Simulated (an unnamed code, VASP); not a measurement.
# Cross-check of BP between VASP and the unnamed code

Wanted: the spread between two codes on one cell, functional and k mesh. The cell is taken from a series of runs on this material, whose earlier steps may have relaxed, scaled, displaced or heated it; both programs get it as it stands.

Program: the unnamed code. Level of theory: plane waves, with VASP 6.6.1 beside it; PBE. Results are calculated unless marked as measured.

### Step 1. Set-up

Symmetry: I-4m2, No. 119, tetragonal system. Conventional cell: a = 3.228 Å, b = 3.228 Å, c = 4.457 Å, α = 90.00°, β = 90.00°, γ = 90.00°. Nearest to B lie 4 P at 1.96 Å. Nearest to P lie 4 B at 1.96 Å. Farther neighbours are not listed.

Structure file:

```xyz
2
Lattice="0.0000 2.2828 2.2286 2.2828 0.0000 2.2286 2.2828 2.2828 0.0000" Properties=species:S:1:pos:R:3 pbc="T T T"
B     0.0000    0.0000    0.0000
P     3.4242    3.4242    3.3429
```

### Step 2. VASP: zone-centre phonons, PBE, pair 1

Second derivatives magnify differences that forces hide, and they need a tight electronic threshold.

Lines of VASP's logs that name or quote its potential files are left out.

INCAR reads:

```
SYSTEM = BP
PREC = Accurate
ENCUT = 500
EDIFF = 1E-08
NELM = 120
ISMEAR = 0
SIGMA = 0.01
LREAL = .FALSE.
ALGO = Normal
GGA = PE
NBANDS = 10
LORBIT = 11
LWAVE = .FALSE.
LCHARG = .FALSE.
ISIF = 2
IBRION = 8
LEPSILON = .TRUE.
LASPH = .TRUE.
GGA_COMPAT = .FALSE.
EFERMI = MIDGAP
KPAR = 2
```

POSCAR reads:

```
BP
1.0
    0.0000000000      2.2827741813      2.2286233577
    2.2827741813      0.0000000000      2.2286233577
    2.2827741813      2.2827741813      0.0000000000
B P
1 1
Direct
    0.0000000000      0.0000000000      0.0000000000
    0.7500000000      0.7500000000      0.7500000000
```

KPOINTS reads:

```
Automatic mesh
0
Gamma
12 12 12
0 0 0
```

The projector-augmented-wave data sets are B and P (PBE family, release 64).

Started as:

```bash
> mpirun -np 2 vasp_std
```

Numbers of over 12 decimals in the logs are rounded to 6 here.

The program printed:

```text
[banner, memory and clock lines left out]
running    2 mpi-ranks, on    1 nodes
 distrk:  each k-point on    1 cores,    2 groups
 distr:  one band on    1 cores,    1 groups

 POSCAR found type information on POSCAR B P
 POSCAR found :  2 types and       2 ions
 LDA part: xc-table for (Slater+PW92), standard interpolation
 POSCAR, INCAR and KPOINTS ok, starting setup
 FFT: planning ... GRIDC
 FFT: planning ... GRID_SOFT
 FFT: planning ... GRID
 WAVECAR not read
 entering main loop
       N       E                     dE             d eps       ncg     rms          rms(c)
DAV:   1     0.882660892947E+01    0.88266E+01   -0.39209E+03  3278   0.698E+02
DAV:   2    -0.130951864348E+02   -0.21922E+02   -0.20923E+02  4614   0.110E+02
DAV:   3    -0.136387491425E+02   -0.54356E+00   -0.54248E+00  3998   0.160E+01
DAV:   4    -0.136408286371E+02   -0.20795E-02   -0.20792E-02  4076   0.114E+00
DAV:   5    -0.136408373354E+02   -0.86983E-05   -0.86981E-05  3890   0.684E-02    0.727E+00
DAV:   6    -0.130215489117E+02    0.61929E+00   -0.14657E+00  3646   0.565E+00    0.393E+00
DAV:   7    -0.129293261523E+02    0.92223E-01   -0.24585E-01  4216   0.264E+00    0.132E+00
DAV:   8    -0.129213355969E+02    0.79906E-02   -0.28502E-02  3760   0.100E+00    0.208E-01
DAV:   9    -0.129216466303E+02   -0.31103E-03   -0.65502E-04  3740   0.187E-01    0.124E-01
DAV:  10    -0.129218428432E+02   -0.19621E-03   -0.28394E-04  3808   0.110E-01    0.295E-02
DAV:  11    -0.129218519182E+02   -0.90750E-05   -0.97992E-06  4180   0.224E-02    0.315E-02
DAV:  12    -0.129218529008E+02   -0.98257E-06   -0.38766E-06  3686   0.107E-02    0.854E-03
DAV:  13    -0.129218528438E+02    0.56942E-07   -0.81148E-08  4014   0.210E-03    0.466E-03
DAV:  14    -0.129218529133E+02   -0.69456E-07   -0.31051E-08  3614   0.106E-03    0.181E-04
DAV:  15    -0.129218528929E+02    0.20393E-07   -0.21382E-09  1854   0.318E-04    0.659E-04
DAV:  16    -0.129218528948E+02   -0.18457E-08   -0.53745E-10  1732   0.126E-04
   1 F= -.12921853E+02 E0= -.12921853E+02  d E =0.000000E+00
 Linear response reoptimize wavefunctions to high precision
DAV:   1    -0.129218528942E+02    0.52182E-09   -0.40718E-11  1992   0.408E-05
DAV:   2    -0.129218528942E+02    0.53433E-11   -0.21980E-12  1720   0.112E-05
 Linear response G [H, r] |phi>, progress :
  Direction:   1
       N       E                     dE             d eps       ncg     rms
RMM:   1    -0.406535498946E+02   -0.40654E+02   -0.60504E+01  8314   0.441E+01
RMM:   2    -0.312814368910E+02    0.93721E+01   -0.25462E+00  5333   0.110E+01
RMM:   3    -0.312717937443E+02    0.96431E-02   -0.37320E-02  5610   0.119E+00
RMM:   4    -0.312715148768E+02    0.27887E-03   -0.66412E-04  5780   0.150E-01
RMM:   5    -0.312714943828E+02    0.20494E-04   -0.37191E-05  5757   0.200E-02
RMM:   6    -0.312714925144E+02    0.18684E-05   -0.70794E-06  5911   0.305E-03
RMM:   7    -0.312714920498E+02    0.46461E-06   -0.23493E-06  5710   0.525E-04
RMM:   8    -0.312714919291E+02    0.12072E-06   -0.46060E-06  4952   0.138E-04
RMM:   9    -0.312714918846E+02    0.44475E-07   -0.28374E-06  4054   0.895E-05
RMM:  10    -0.312714918654E+02    0.19157E-07   -0.69677E-06  3604   0.879E-05
RMM:  11    -0.312714917346E+02    0.13087E-06   -0.11256E-05  3014   0.880E-05
RMM:  12    -0.312714917877E+02   -0.53156E-07   -0.56196E-06  2482   0.879E-05
 Linear response G [H, r] |phi>, progress :
  Direction:   2
       N       E                     dE             d eps       ncg     rms
RMM:   1    -0.322340749697E+02   -0.32234E+02   -0.95249E+00  8173   0.418E+01
RMM:   2    -0.269250988107E+02    0.53090E+01   -0.19949E+00  5275   0.965E+00
RMM:   3    -0.269169352057E+02    0.81636E-02   -0.31731E-02  5590   0.105E+00
RMM:   4    -0.269166114245E+02    0.32378E-03   -0.65354E-04  5805   0.135E-01
RMM:   5    -0.269165855132E+02    0.25911E-04   -0.38788E-05  5801   0.183E-02
RMM:   6    -0.269165832367E+02    0.22765E-05   -0.57336E-06  5931   0.283E-03
RMM:   7    -0.269165827847E+02    0.45202E-06   -0.90295E-07  5674   0.502E-04
RMM:   8    -0.269165826755E+02    0.10916E-06   -0.17630E-06  4933   0.144E-04
RMM:   9    -0.269165826896E+02   -0.14131E-07   -0.17166E-06  4208   0.980E-05
RMM:  10    -0.269165826677E+02    0.21926E-07   -0.11390E-05  3771   0.965E-05
RMM:  11    -0.269165826006E+02    0.67150E-07    0.30462E-06  3174   0.963E-05
RMM:  12    -0.269165826174E+02   -0.16811E-07   -0.44696E-06  2541   0.957E-05
 Linear response G [H, r] |phi>, progress :
  Direction:   3
       N       E                     dE             d eps       ncg     rms
RMM:   1    -0.363392055764E+02   -0.36339E+02   -0.30203E+01  8087   0.432E+01
RMM:   2    -0.291081582147E+02    0.72310E+01   -0.23129E+00  5264   0.104E+01
RMM:   3    -0.291006478567E+02    0.75104E-02   -0.34369E-02  5558   0.113E+00
RMM:   4    -0.291003996399E+02    0.24822E-03   -0.38811E-04  5756   0.144E-01
RMM:   5    -0.291004018614E+02   -0.22215E-05   -0.94931E-06  5746   0.194E-02
[...]
RMM:   2    -0.533530643034E+00   -0.18627E-01   -0.50946E-03  5284   0.444E-01
RMM:   3    -0.533568405927E+00   -0.37763E-04   -0.38926E-05  5442   0.374E-02
RMM:   4    -0.533568719563E+00   -0.31364E-06   -0.38049E-07  5516   0.417E-03
RMM:   5    -0.533568724917E+00   -0.53535E-08   -0.14345E-09  5463   0.453E-04
[...]
RMM:   2    -0.533530875883E+00   -0.18625E-01   -0.50972E-03  9089   0.444E-01    0.120E+00
RMM:   3    -0.522522259519E+00    0.11009E-01   -0.66209E-03  9279   0.471E-01    0.690E-01
RMM:   4    -0.540975104515E+00   -0.18453E-01   -0.67687E-03  9207   0.493E-01    0.132E-01
RMM:   5    -0.547610747801E+00   -0.66356E-02   -0.19532E-04  9297   0.999E-02    0.209E-02
RMM:   6    -0.547725617308E+00   -0.11487E-03   -0.28262E-06  9655   0.125E-02    0.104E-02
RMM:   7    -0.547975642077E+00   -0.25002E-03   -0.16662E-06  9351   0.100E-02    0.562E-04
RMM:   8    -0.547983752616E+00   -0.81105E-05   -0.13677E-08 10044   0.792E-04    0.257E-04
RMM:   9    -0.547987706146E+00   -0.39535E-05   -0.37455E-09  9676   0.522E-04    0.113E-04
RMM:  10    -0.547987795491E+00   -0.89346E-07    0.43829E-09  8025   0.546E-05    0.218E-05
RMM:  11    -0.547987987308E+00   -0.19182E-06    0.39534E-08  6975   0.612E-05    0.330E-06
 change of polarisation eV/A/(eV/A) component  3 :     0.356     0.088     1.024
 dielectric tensor                  component  3 :     2.777     0.686     8.977
 Linear response DOF=           4
 Linear response progress:
  Degree of freedom:   1/  4
       N       E                     dE             d eps       ncg     rms          rms(c)
RMM:   1    -0.458610952920E-01   -0.45861E-01   -0.69749E-03 23746   0.116E+00
RMM:   2    -0.419117235350E-01    0.39494E-02   -0.12066E-03 15010   0.245E-01    0.145E-01
RMM:   3    -0.419144752807E-01   -0.27517E-05   -0.20844E-04 15670   0.856E-02    0.770E-02
RMM:   4    -0.423060513826E-01   -0.39158E-03   -0.20256E-04 15159   0.821E-02    0.966E-03
RMM:   5    -0.422707205161E-01    0.35331E-04   -0.19440E-06 16223   0.120E-02    0.110E-03
RMM:   6    -0.422712680419E-01   -0.54753E-06   -0.52649E-08 16290   0.150E-03    0.571E-04
RMM:   7    -0.422697704667E-01    0.14976E-05   -0.31144E-09 16478   0.472E-04    0.953E-05
RMM:   8    -0.422702032276E-01   -0.43276E-06   -0.33825E-09 16751   0.112E-04    0.227E-05
RMM:   9    -0.422701150363E-01    0.88191E-07   -0.50159E-09 17105   0.359E-05    0.511E-06
RMM:  10    -0.422701323498E-01   -0.17314E-07   -0.11218E-08 17163   0.114E-05    0.157E-06
RMM:  11    -0.422701235015E-01    0.88483E-08   -0.11695E-08 15565   0.548E-06    0.352E-07
 first order change of Fermi-energy   0.88973E-05
 force on displaced ion       1 direction 1 : -19.202  -0.000  -0.000
 Born effective charge ion    1 direction 1 :  -0.507   0.000   0.000
 Linear response progress:
  Degree of freedom:   2/  4
       N       E                     dE             d eps       ncg     rms          rms(c)
RMM:   1    -0.450564308625E-01   -0.45056E-01   -0.37157E-03 13553   0.114E+00
RMM:   2    -0.418349683010E-01    0.32215E-02   -0.11280E-03  8810   0.236E-01    0.141E-01
RMM:   3    -0.418439345628E-01   -0.89663E-05   -0.19081E-04  9095   0.831E-02    0.752E-02
RMM:   4    -0.422267589366E-01   -0.38282E-03   -0.18593E-04  8919   0.795E-02    0.966E-03
RMM:   5    -0.421952661410E-01    0.31493E-04   -0.19113E-06  9490   0.117E-02    0.125E-03
RMM:   6    -0.421946266785E-01    0.63946E-06   -0.48777E-08  9420   0.161E-03    0.509E-04
RMM:   7    -0.421926985044E-01    0.19282E-05   -0.51730E-09  9608   0.515E-04    0.123E-04
RMM:   8    -0.421929958382E-01   -0.29733E-06   -0.37570E-12  9733   0.128E-04    0.301E-05
RMM:   9    -0.421928829435E-01    0.11289E-06    0.32809E-09  9908   0.415E-05    0.600E-06
RMM:  10    -0.421928983319E-01   -0.15388E-07    0.52280E-10  9995   0.110E-05    0.134E-06
RMM:  11    -0.421928900570E-01    0.82748E-08    0.57487E-10  9088   0.441E-06    0.325E-07
 first order change of Fermi-energy   0.40105E-03
 force on displaced ion       1 direction 3 :  -0.000  -0.000 -19.295
 Born effective charge ion    1 direction 3 :   0.000   0.000  -0.534
 Linear response progress:
  Degree of freedom:   3/  4
       N       E                     dE             d eps       ncg     rms          rms(c)
RMM:   1    -0.438690115171E-01   -0.43869E-01    0.29368E-03 22448   0.143E+00
RMM:   2    -0.408473140706E-01    0.30217E-02   -0.88571E-04 14733   0.223E-01    0.148E-01
RMM:   3    -0.408752001276E-01   -0.27886E-04   -0.24238E-05 15742   0.377E-02    0.848E-02
RMM:   4    -0.411567851841E-01   -0.28159E-03   -0.24474E-05 15540   0.387E-02    0.876E-03
RMM:   5    -0.411211802671E-01    0.35605E-04   -0.11394E-06 16455   0.682E-03    0.427E-03
RMM:   6    -0.411138919550E-01    0.72883E-05    0.89418E-09 16365   0.992E-04    0.262E-03
RMM:   7    -0.411123334010E-01    0.15586E-05   -0.14606E-08 16169   0.801E-04    0.124E-04
RMM:   8    -0.411115559829E-01    0.77742E-06   -0.39364E-09 16731   0.107E-04    0.452E-05
RMM:   9    -0.411114953461E-01    0.60637E-07   -0.53095E-09 16731   0.428E-05    0.148E-05
RMM:  10    -0.411115194711E-01   -0.24125E-07   -0.10731E-08 17296   0.121E-05    0.109E-05
RMM:  11    -0.411115161785E-01    0.32926E-08    0.46378E-09 15861   0.530E-06    0.312E-07
 first order change of Fermi-energy   0.25414E-04
 force on displaced ion       2 direction 1 : -19.199  -0.000  -0.000
 Born effective charge ion    2 direction 1 :   0.504   0.000   0.000
 Linear response progress:
  Degree of freedom:   4/  4
       N       E                     dE             d eps       ncg     rms          rms(c)
RMM:   1    -0.431469700671E-01   -0.43147E-01    0.34330E-03 12973   0.141E+00
RMM:   2    -0.405138828630E-01    0.26331E-02   -0.82025E-04  8676   0.217E-01    0.144E-01
RMM:   3    -0.405219976723E-01   -0.81148E-05   -0.20289E-05  9178   0.360E-02    0.825E-02
RMM:   4    -0.407714126620E-01   -0.24941E-03   -0.21139E-05  9082   0.376E-02    0.846E-03
RMM:   5    -0.407388946914E-01    0.32518E-04   -0.82222E-07  9590   0.608E-03    0.413E-03
RMM:   6    -0.407310712909E-01    0.78234E-05   -0.11292E-09  9477   0.947E-04    0.239E-03
RMM:   7    -0.407293525689E-01    0.17187E-05   -0.11216E-08  9383   0.780E-04    0.108E-04
RMM:   8    -0.407287160421E-01    0.63653E-06    0.27381E-09  9765   0.943E-05    0.599E-05
RMM:   9    -0.407287037137E-01    0.12328E-07    0.81191E-09  9702   0.394E-05    0.179E-05
RMM:  10    -0.407287256049E-01   -0.21891E-07    0.51189E-09 10115   0.116E-05    0.852E-06
RMM:  11    -0.407287228837E-01    0.27212E-08    0.28728E-09  9052   0.570E-06    0.304E-07
 first order change of Fermi-energy   0.37565E-03
 force on displaced ion       2 direction 3 :   0.000   0.000 -19.297
 Born effective charge ion    2 direction 3 :   0.000   0.000   0.530
 Born effective charges drift removed
 Linear response finished
```

From OUTCAR (step 2):

```text
ion  position               nearest neighbor table
   1  0.000  0.000  0.000-   2 1.96   2 1.96   2 1.96   2 1.96
   2  0.750  0.750  0.750-   1 1.96   1 1.96   1 1.96   1 1.96

  LATTYP: Found a body centered tetragonal cell.
 ALAT       =     3.2283302070
 C/A-ratio  =     1.3806662979

 Subroutine GETGRP returns: Found  8 space group operations
 (whereof  8 operations were pure point group operations)

The static configuration has the point symmetry D_2d.

 Found    163 irreducible k-points:

   k-points           NKPTS =    163   k-points in BZ     NKDIM =    163   number of bands    NBANDS=     10

   dimension x,y,z NGX =    24 NGY =   24 NGZ =   24
   dimension x,y,z NGXF=    48 NGYF=   48 NGZF=   48

   ENCUT  =  500.0 eV  36.75 Ry    6.06 a.u.   5.82  5.82  5.89*2*pi/ulx,y,z

   NELECT =       8.0000    total number of electrons

 k-points in reciprocal lattice and weights: Automatic mesh
   0.00000000  0.00000000  0.00000000       0.001
   0.08333333  0.00000000  0.00000000       0.005
   0.16666667 -0.00000000  0.00000000       0.005
   0.25000000 -0.00000000  0.00000000       0.005
   0.33333333 -0.00000000  0.00000000       0.005
   0.41666667  0.00000000  0.00000000       0.005
   0.50000000 -0.00000000  0.00000000       0.002
   0.08333333  0.08333333  0.00000000       0.001
   0.16666667  0.08333333  0.00000000       0.005
[...]
-0.33333333  0.16666667  0.50000000       0.002
  -0.25000000  0.25000000  0.50000000       0.001

 average (electrostatic) potential at core
       1 -24.7094       2 -81.2135

  Total       -0.0306826     -0.0306826      0.8763112      0.0000000      0.0000000      0.0000000
  in kB       -2.1164605     -2.1164605     60.4472278      0.0000000      0.0000000      0.0000000
  external PRESSURE =      18.7381022 kB  Pullay stress =       0.0000000 kB

  energy-cutoff  :      500.00
  volume of cell :       23.23
      direct lattice vectors                 reciprocal lattice vectors
     0.000000000  2.282774181  2.228623358    -0.219031740  0.219031740  0.224353747
     2.282774181  0.000000000  2.228623358     0.219031740 -0.219031740  0.224353747
     2.282774181  2.282774181  0.000000000     0.219031740  0.219031740 -0.224353747

 POSITION                                       TOTAL-FORCE (eV/Angst)
 -----------------------------------------------------------------------------------
      0.00000      0.00000      0.00000        -0.000000     -0.000000      0.000000
      3.42416      3.42416      3.34294         0.000000      0.000000     -0.000000
 -----------------------------------------------------------------------------------
    total drift:                               -0.000000     -0.000000      0.000000

 MACROSCOPIC STATIC DIELECTRIC TENSOR (including local field effects in DFT)
 ------------------------------------------------------
           9.342320     0.000000     0.000000
           0.000000     9.342320     0.000000
           0.000000    -0.000000     8.977217
 ------------------------------------------------------

 PIEZOELECTRIC TENSOR (including local field effects)  for field in x, y, z        (C/m^2)
          XX          YY          ZZ          XY          YZ          ZX
  --------------------------------------------------------------------------------
  x     0.00000     0.00000     0.00000     0.00000    -0.11099     0.00000
  y     0.00000    -0.00000     0.00000     0.00000     0.00000    -0.11099
  z     0.00000     0.00000     0.00000    -0.13302     0.00000     0.00000

 BORN EFFECTIVE CHARGES (including local field effects) (in |e|, cummulative output)
 ---------------------------------------------------------------------------------
 ion    1
    1    -0.50456     0.00000     0.00000
    2     0.00000    -0.50456     0.00000
    3     0.00000     0.00000    -0.53160
 ion    2
    1     0.50456     0.00000     0.00000
    2     0.00000     0.50456     0.00000
    3     0.00000     0.00000     0.53160

 Eigenvectors and eigenvalues of the dynamical matrix
 ----------------------------------------------------

   1 f  =   24.258209 THz   152.418824 2PiTHz  809.166764 cm-1   100.323847 meV
             X         Y         Z           dx          dy          dz
      0.000000  0.000000  0.000000     0.000000    0.000000    0.860957
      3.424161  3.424161  3.342935     0.000000    0.000000   -0.508677

   2 f  =   24.198825 THz   152.045699 2PiTHz  807.185905 cm-1   100.078252 meV
             X         Y         Z           dx          dy          dz
      0.000000  0.000000  0.000000     0.000000   -0.860986    0.000000
      3.424161  3.424161  3.342935     0.000000    0.508629    0.000000

   3 f  =   24.198825 THz   152.045699 2PiTHz  807.185905 cm-1   100.078252 meV
             X         Y         Z           dx          dy          dz
      0.000000  0.000000  0.000000     0.860986    0.000000    0.000000
      3.424161  3.424161  3.342935    -0.508629    0.000000    0.000000

   4 f/i=    0.000645 THz     0.004053 2PiTHz    0.021517 cm-1     0.002668 meV
             X         Y         Z           dx          dy          dz
      0.000000  0.000000  0.000000     0.000000    0.000000   -0.508677
      3.424161  3.424161  3.342935     0.000000    0.000000   -0.860957

   5 f/i=    0.000710 THz     0.004460 2PiTHz    0.023676 cm-1     0.002935 meV
             X         Y         Z           dx          dy          dz
      0.000000  0.000000  0.000000    -0.424170    0.280684    0.000000
      3.424161  3.424161  3.342935    -0.718017    0.475130    0.000000

   6 f/i=    0.000710 THz     0.004460 2PiTHz    0.023676 cm-1     0.002935 meV
             X         Y         Z           dx          dy          dz
      0.000000  0.000000  0.000000    -0.280684   -0.424170    0.000000
      3.424161  3.424161  3.342935    -0.475130   -0.718017    0.000000

 MACROSCOPIC STATIC DIELECTRIC TENSOR IONIC CONTRIBUTION
 ------------------------------------------------------
           0.103294    -0.000000     0.000000
          -0.000000     0.103294     0.000000
           0.000000     0.000000     0.114098
 ------------------------------------------------------

 ELASTIC MODULI CONTR FROM IONIC RELAXATION (kBar)
 Direction    XX          YY          ZZ          XY          YZ          ZX
 --------------------------------------------------------------------------------
 XX           0.0000      0.0000      0.0000      0.0000      0.0000      0.0000
 YY           0.0000      0.0000      0.0000      0.0000      0.0000      0.0000
 ZZ           0.0000      0.0000      0.0000      0.0000      0.0000      0.0000
 XY           0.0000      0.0000      0.0000   -199.2295      0.0000     -0.0000
 YZ           0.0000      0.0000      0.0000      0.0000   -184.1833      0.0000
 ZX           0.0000      0.0000      0.0000     -0.0000      0.0000   -179.1696
 --------------------------------------------------------------------------------

 PIEZOELECTRIC TENSOR IONIC CONTR  for field in x, y, z        (C/m^2)
          XX          YY          ZZ          XY          YZ          ZX
  --------------------------------------------------------------------------------
  x     0.00000     0.00000     0.00000    -0.00000     0.12979    -0.00000
  y     0.00000     0.00000     0.00000    -0.00000    -0.00000     0.12801
  z     0.00000     0.00000     0.00000     0.14187     0.00000     0.00000
```

(Continued in part 2 of 2.)

[Lines on the potential files, build, host, timing and source positions are cut from VASP's logs without a mark.]

[Logs are printed without paths, hosts, clocks, repeated set-up lines and the standing remarks that a program may print on its own settings, such as how far it seeks lower states.]

[Hosts, paths, dates, database ids (printed as entryN), source tags and the programs' standing remarks are cut or masked in the printed files.]

[VASP runs that did not converge can be left out without a line of their own.]
